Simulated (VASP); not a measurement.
# BaHCl (P4/nmm) in VASP: single point with r2SCAN

Aim: the single point of BaHCl with r2SCAN.

Everything below comes from runs of VASP 6.6.1. Logs are shortened: lines on timing, memory, paths and dates and some standing lists are left out, and cuts for length are marked.

**1. The cell of the first run**

The structure is tetragonal, space group P4/nmm (No. 129). The conventional cell has a = 4.408 Å, b = 4.408 Å, c = 7.202 Å, α = 90.00°, β = 90.00°, γ = 90.00°. Within 3.6 Å of Ba (site symmetry 4mm) lie 4 H at 2.69 Å and 5 Cl at 3.13 to 3.27 Å. H (site symmetry -4m2) has 4 Ba at 2.69 Å and 4 H at 3.12 Å and 4 Cl at 3.35 Å within 3.6 Å. Within 4.1 Å of Cl (site symmetry 4mm) lie 6 Ba at 3.13 to 4.07 Å and 4 H at 3.35 Å and 4 Cl at 3.79 Å.

**2. Single point, r2SCAN**

POSCAR

```
BaHCl
1.0
    4.4080000000      0.0000000000      0.0000000000
    0.0000000000      4.4080000000      0.0000000000
    0.0000000000      0.0000000000      7.2020000000
Ba H Cl
2 2 2
Direct
    0.0000000000      0.5000000000      0.2150000000
    0.5000000000      0.0000000000      0.7850000000
    0.0000000000      0.0000000000      0.0000000000
    0.5000000000      0.5000000000      0.0000000000
    0.0000000000      0.5000000000      0.6500000000
    0.5000000000      0.0000000000      0.3500000000
```

INCAR.step1

```
PREC     = Accurate       # precision mode
ENCUT    = 550            # plane-wave cutoff, eV
ISMEAR   = 0              # smearing method
SIGMA    = 0.1            # smearing width, eV
LREAL    = F              # projectors in reciprocal space
LASPH    = T              # aspherical terms in the spheres
NELM     = 120            # most SCF steps
NBANDS   = 27             # bands
GGA      = PE             # functional
ALGO     = Normal         # electronic algorithm
EDIFF    = 1E-5           # SCF threshold, eV
LWAVE    = T              # write WAVECAR
LCHARG   = F              # write CHGCAR
GGA_COMPAT= F
```

INCAR.step2

```
PREC     = Accurate       # precision mode
ENCUT    = 550            # plane-wave cutoff, eV
EDIFF    = 1E-6           # SCF threshold, eV
ISMEAR   = 0              # smearing method
SIGMA    = 0.1            # smearing width, eV
LREAL    = F              # projectors in reciprocal space
LASPH    = T              # aspherical terms in the spheres
NELM     = 120            # most SCF steps
ALGO     = Normal         # electronic algorithm
ISIF     = 2              # what is computed and relaxed
LWAVE    = F              # write WAVECAR
LCHARG   = F              # write CHGCAR
METAGGA  = R2SCAN         # meta-GGA
LMIXTAU  = T            
NBANDS   = 27             # bands
ISTART   = 1            
GGA_COMPAT= F
```

KPOINTS

```
Automatic mesh
0
Gamma
  4 4 4
```

Potentials or basis: VASP PAW PBE potentials, release 64 (Ba_sv, H, Cl).

On the command line:

```console
cat potpaw_PBE.64/Ba_sv/POTCAR potpaw_PBE.64/H/POTCAR potpaw_PBE.64/Cl/POTCAR > POTCAR
cp INCAR.step1 INCAR
mpirun -np 1 vasp_std > vasp.out
cp INCAR.step2 INCAR
mpirun -np 1 vasp_std > vasp.out
```

OUTCAR:

```text
PREC = Accurate
   ENCUT = 550
   EDIFF = 1E-6
   ISMEAR = 0
   LREAL = F
   LASPH = T
   NELM = 120
   ISIF = 2
   METAGGA = R2SCAN
   ISTART = 1

 ion  position               nearest neighbor table
   1  0.000  0.500  0.215-   3 2.69   4 2.69   3 2.69   4 2.69   5 3.13   6 3.27   6 3.27   6 3.27
                             6 3.27   2 4.39   2 4.39   2 4.39   2 4.39
   2  0.500  0.000  0.785-   3 2.69   4 2.69   4 2.69   3 2.69   6 3.13   5 3.27   5 3.27   5 3.27
                             5 3.27   1 4.39   1 4.39   1 4.39   1 4.39
   3  0.000  0.000  0.000-   1 2.69   2 2.69   1 2.69   2 2.69
   4  0.500  0.500  0.000-   1 2.69   2 2.69   2 2.69   1 2.69
   5  0.000  0.500  0.650-   1 3.13   2 3.27   2 3.27   2 3.27   2 3.27
   6  0.500  0.000  0.350-   2 3.13   1 3.27   1 3.27   1 3.27   1 3.27

  LATTYP: Found a simple tetragonal cell.
 ALAT       =     4.4080000000
 C/A-ratio  =     1.6338475499

  Lattice vectors:

 A1 = (   4.4080000000,   0.0000000000,   0.0000000000)
 A2 = (   0.0000000000,   4.4080000000,   0.0000000000)
 A3 = (   0.0000000000,   0.0000000000,   7.2020000000)

Analysis of symmetry for initial positions (statically):
=====================================================================
 Subroutine PRICEL returns:
 Original cell was already a primitive cell.

 Routine SETGRP: Setting up the symmetry group for a
 simple tetragonal supercell.

 Subroutine GETGRP returns: Found 16 space group operations
 (whereof  8 operations were pure point group operations)
 out of a pool of 16 trial point group operations.

The static configuration has the point symmetry D_2d.
 The point group associated with its full space group is D_4h.

Analysis of symmetry for dynamics (positions and initial velocities):
=====================================================================
 Subroutine PRICEL returns:
 Original cell was already a primitive cell.

 Routine SETGRP: Setting up the symmetry group for a
 simple tetragonal supercell.

 Subroutine GETGRP returns: Found 16 space group operations
 (whereof  8 operations were pure point group operations)
 out of a pool of 16 trial point group operations.

The dynamic configuration has the point symmetry D_2d.
 The point group associated with its full space group is D_4h.

 Subroutine INISYM returns: Found 16 space group operations
 (whereof  8 operations are pure point group operations),
 and found     1 'primitive' translations

----------------------------------------------------------------------------------------

                                     Primitive cell

  volume of cell :     139.9382

  direct lattice vectors                    reciprocal lattice vectors
     4.408000000  0.000000000  0.000000000     0.226860254  0.000000000  0.000000000
     0.000000000  4.408000000  0.000000000     0.000000000  0.226860254  0.000000000
     0.000000000  0.000000000  7.202000000     0.000000000  0.000000000  0.138850319

  length of vectors
     4.408000000  4.408000000  7.202000000     0.226860254  0.226860254  0.138850319

  position of ions in fractional coordinates (direct lattice)
     0.000000000  0.500000000  0.215000000
     0.500000000  0.000000000  0.785000000
     0.000000000  0.000000000  0.000000000
     0.500000000  0.500000000  0.000000000
     0.000000000  0.500000000  0.650000000
     0.500000000  0.000000000  0.350000000

  ion indices of the primitive-cell ions
   primitive index   ion index
                 1           1
                 2           2
                 3           3
                 4           4
                 5           5
                 6           6

----------------------------------------------------------------------------------------

 KPOINTS: Automatic mesh

Automatic generation of k-mesh.
 Grid dimensions read from file:
 generate k-points for:    4    4    4

 Generating k-lattice:

  Cartesian coordinates                     Fractional coordinates (reciprocal lattice)
     0.056715064  0.000000000  0.000000000     0.250000000  0.000000000  0.000000000
     0.000000000  0.056715064  0.000000000     0.000000000  0.250000000  0.000000000
     0.000000000  0.000000000  0.034712580     0.000000000  0.000000000  0.250000000

  Length of vectors
     0.056715064  0.056715064  0.034712580

  Shift w.r.t. Gamma in fractional coordinates (k-lattice)
     0.000000000  0.000000000  0.000000000

 Subroutine IBZKPT returns following result:
 ===========================================

 Found     18 irreducible k-points:

 Following reciprocal coordinates:
            Coordinates               Weight
  0.000000  0.000000  0.000000      1.000000
  0.250000  0.000000  0.000000      4.000000
  0.500000  0.000000  0.000000      2.000000
  0.250000  0.250000  0.000000      4.000000
  0.500000  0.250000  0.000000      4.000000
  0.500000  0.500000  0.000000      1.000000
[... 10 lines left out ...]
  0.500000  0.250000  0.500000      4.000000
  0.500000  0.500000  0.500000      1.000000
   k-points           NKPTS =     18   k-points in BZ     NKDIM =     18   number of bands    NBANDS=     27
   number of dos      NEDOS =    301   number of ions     NIONS =      6
   total plane-waves  NPLWV =  72576
   dimension x,y,z NGX =    36 NGY =   36 NGZ =   56
   dimension x,y,z NGXF=    72 NGYF=   72 NGZF=  112
   ions per type =               2   2   2
   NGX,Y,Z   is equivalent  to a cutoff of  13.58, 13.58, 12.93 a.u.
   NGXF,Y,Z  is equivalent  to a cutoff of  27.15, 27.15, 25.85 a.u.
 SYSTEM =  unknown system
   PREC   = accura    normal or accurate (medium, high low for compatibility)
   ISTART =      1    job   : 0-new  1-cont  2-samecut
   ICHARG =      0    charge: 1-file 2-atom 10-const
   ISPIN  =      1    spin polarized calculation?
   LNONCOLLINEAR =      F non collinear calculations
   LSORBIT =      F    spin-orbit coupling
   LASPH  =      T    aspherical Exc in radial PAW
   ENCUT  =  550.0 eV  40.42 Ry    6.36 a.u.   8.43  8.43 13.77*2*pi/ulx,y,z
   NELM   =    120;   NELMIN=  2; NELMDL=  0     # of ELM steps
   EDIFF  = 0.1E-05   stopping-criterion for ELM
   LREAL  =      F    real-space projection
   EDIFFG = 0.1E-04   stopping-criterion for IOM
   NSW    =      0    number of steps for IOM
   IBRION =     -1    ionic relax: 0-MD 1-quasi-New 2-CG
   NFREE  =      0    steps in history (QN), initial steepest desc. (CG)
   ISIF   =      2    stress and relaxation
   ISYM   =      2    0-nonsym 1-usesym 2-fastsym
   POTIM  = 0.5000    time-step for ionic-motion
   TEBEG  =    0.0;   TEEND  =   0.0 temperature during run
   PSTRESS=    0.0 pullay stress
   NELECT =      36.0000    total number of electrons
   NUPDOWN=      -1.0000    fix difference up-down
   EMIN   =  10.00;   EMAX   =-10.00  energy-range for DOS
   EFERMI =   0.00;   METHOD = LEGACY
   ISMEAR =     0;   SIGMA  =   0.10  broadening in eV -4-tet -1-fermi 0-gaus
   EFERMI_NEDOS =   21; number of points for ismear=-14 and -15
   IALGO  =     38    algorithm
   IMIX   =      4    mixing-type and parameters
     AMIX     =   0.40;   BMIX     =  1.00
     AMIX_MAG =   1.60;   BMIX_MAG =  1.00
  volume/ion in A,a.u.               =      23.32       157.39
  Fermi-wavevector in a.u.,A,eV,Ry     =   1.041191  1.967565 14.749775  1.084078
  Thomas-Fermi vector in A             =   2.175800
   LORBIT       =      0    0 simple, 1 ext, 2 COOP (PROOUT), +10 PAW based schemes
   METAGGA = R2SCAN    functional components
   LHFCALC =     F    Hartree Fock is set to
   AEXX    =    0.0000 exact exchange contribution
   IVDW    =     0    specifies the selected vdW correction
   LEPSILON=     F    determine dielectric tensor
   LRPA    =     F    only Hartree local field effects (RPA)
 non-spin polarized calculation
 Gauss-broadening in eV      SIGMA  =   0.10
  energy-cutoff  :      550.00
  volume of cell :      139.94
 maximum number of plane-waves:      4128
 NGX is ok and might be reduce to    36
   NGX = 17   NGY = 17   NGZ = 27

 number of electron      35.9999999 magnetization

 Free energy of the ion-electron system (eV)
  ---------------------------------------------------
  ext. energy  EPLUGINS =         0.00000000
  ---------------------------------------------------
  free energy    TOTEN  =       -82.79495978 eV

  energy without entropy =      -82.79495978  energy(sigma->0) =      -82.79495978

 E-fermi :   1.0852     XC(G=0):  -9.0673

 val. band max:        0.5858419662   @ k =   0.0000   0.0000   0.5000
 cond. band min:       4.2565884223   @ k =   0.0000   0.0000   0.5000
 fundamental gap:      3.6707464562
 Fermi energy:         1.0852109803

 k-point     1 :       0.0000    0.0000    0.0000
  band No.  band energies     occupation
      1     -25.9831      2.00000
      2     -25.9352      2.00000
      3     -14.3727      2.00000
      4     -14.0231      2.00000
      5     -10.8622      2.00000
      6     -10.7266      2.00000
[... 19 lines left out ...]
     26       7.8396      0.00000
     27       8.1393      0.00000

 k-point     2 :       0.2500    0.0000    0.0000
  band No.  band energies     occupation
      1     -25.9654      2.00000
      2     -25.9314      2.00000
      3     -14.3650      2.00000
      4     -14.1298      2.00000
      5     -11.0009      2.00000
      6     -10.7886      2.00000
[... 19 lines left out ...]
     26       7.8337      0.00000
     27       7.8487      0.00000

 k-point     3 :       0.5000    0.0000    0.0000
  band No.  band energies     occupation
      1     -25.9375      2.00000
      2     -25.9375      2.00000
      3     -14.2985      2.00000
      4     -14.2985      2.00000
      5     -10.9668      2.00000
      6     -10.9668      2.00000
[... 414 lines left out ...]
      1     -25.9280      2.00000
      2     -25.9280      2.00000
      3     -14.2409      2.00000
      4     -14.2409      2.00000
      5     -10.8860      2.00000
      6     -10.8860      2.00000
[... 19 lines left out ...]
     26       8.4948      0.00000
     27       8.8747      0.00000

 k-point    18 :       0.5000    0.5000    0.5000
  band No.  band energies     occupation
      1     -25.9185      2.00000
      2     -25.9185      2.00000
      3     -14.1558      2.00000
      4     -14.1558      2.00000
      5     -11.0672      2.00000
      6     -11.0672      2.00000
[... 19 lines left out ...]
     26       9.0820      0.00000
     27       9.1046      0.00000

------------------------ aborting loop because EDIFF is reached ----------------------------------------

  FORCE on cell =-STRESS in cart. coord.  units (eV):
  Direction    XX          YY          ZZ          XY          YZ          ZX
  --------------------------------------------------------------------------------------
  -------------------------------------------------------------------------------------
  Total        0.2484022      0.2484022      0.9455276      0.0000000      0.0000000     -0.0000000
  in kB        2.8440011      2.8440011     10.8255138      0.0000000      0.0000000     -0.0000000
  external PRESSURE =       5.5045053 kB  Pullay stress =       0.0000000 kB

 VOLUME and BASIS-vectors are now :
 -----------------------------------------------------------------------------
  energy-cutoff  :      550.00
  volume of cell :      139.94
      direct lattice vectors                 reciprocal lattice vectors
     4.408000000  0.000000000  0.000000000     0.226860254  0.000000000  0.000000000
     0.000000000  4.408000000  0.000000000     0.000000000  0.226860254  0.000000000
     0.000000000  0.000000000  7.202000000     0.000000000  0.000000000  0.138850319

 POSITION                                       TOTAL-FORCE (eV/Angst)
 -----------------------------------------------------------------------------------
      0.00000      2.20400      1.54843         0.000000      0.000000     -0.367804
      2.20400      0.00000      5.65357         0.000000      0.000000      0.367804
      0.00000      0.00000      0.00000         0.000000      0.000000      0.000000
      2.20400      2.20400      0.00000        -0.000000      0.000000      0.000000
      0.00000      2.20400      4.68130         0.000000      0.000000      0.089681
      2.20400      0.00000      2.52070        -0.000000      0.000000     -0.089681
 -----------------------------------------------------------------------------------
    total drift:                                0.000000      0.000000      0.000000

  FREE ENERGIE OF THE ION-ELECTRON SYSTEM (eV)
  ---------------------------------------------------
  free  energy   TOTEN  =       -82.7949597813 eV

  energy  without entropy=      -82.7949597813  energy(sigma->0) =      -82.79495978
```

Wall time 1.9 min (1 thread of Intel Xeon 6975P-C (Granite Rapids), shared host); peak memory 0.32 GiB.

What came out:

```yaml
Free_energy: -82.7950 eV
Pressure: 0.6 GPa
Largest_force: 0.368 eV/Å
Band_gap_on_the_k_mesh: 3.67 eV
```

Forces in eV/Å, atoms in the order of the input:
```
Ba   0.000  0.000 -0.368
Ba   0.000  0.000  0.368
H    0.000  0.000  0.000
H    0.000  0.000  0.000
Cl   0.000  0.000  0.090
Cl   0.000  0.000 -0.090
```

Levels at points of the mesh, in eV from the valence-band top:
| k point | band 14 | band 15 | band 16 | band 17 | band 18 | band 19 | band 20 | band 21 | band 22 | band 23 |
| --- | --- | --- | --- | --- | --- | --- | --- | --- | --- | --- |
| (0.00, 0.00, 0.00) | -2.15 | -1.96 | -1.96 | -0.80 | -0.25 | 4.29 | 4.98 | 5.50 | 5.51 | 5.51 |
| (0.50, 0.00, 0.00) | -2.57 | -2.25 | -2.25 | -0.27 | -0.27 | 5.35 | 5.35 | 5.71 | 5.71 | 6.07 |
| (0.50, 0.50, 0.00) | -2.41 | -2.05 | -2.05 | -0.29 | -0.29 | 4.90 | 4.90 | 7.61 | 7.61 | 7.74 |
| (0.00, 0.00, 0.50) | -2.55 | -1.94 | -1.94 | -0.21 | 0.00 | 3.67 | 4.87 | 5.79 | 5.79 | 6.74 |
| (0.50, 0.00, 0.50) | -2.58 | -2.32 | -2.32 | -0.08 | -0.08 | 5.45 | 5.45 | 6.35 | 6.35 | 6.64 |
| (0.50, 0.50, 0.50) | -2.63 | -2.03 | -2.03 | -0.27 | -0.27 | 5.85 | 5.85 | 6.66 | 6.66 | 8.00 |

Caveat: the PAW data sets were made with another functional, which shifts forces and pressure a little; spin-orbit coupling is left out, which moves the levels of the heavy elements.
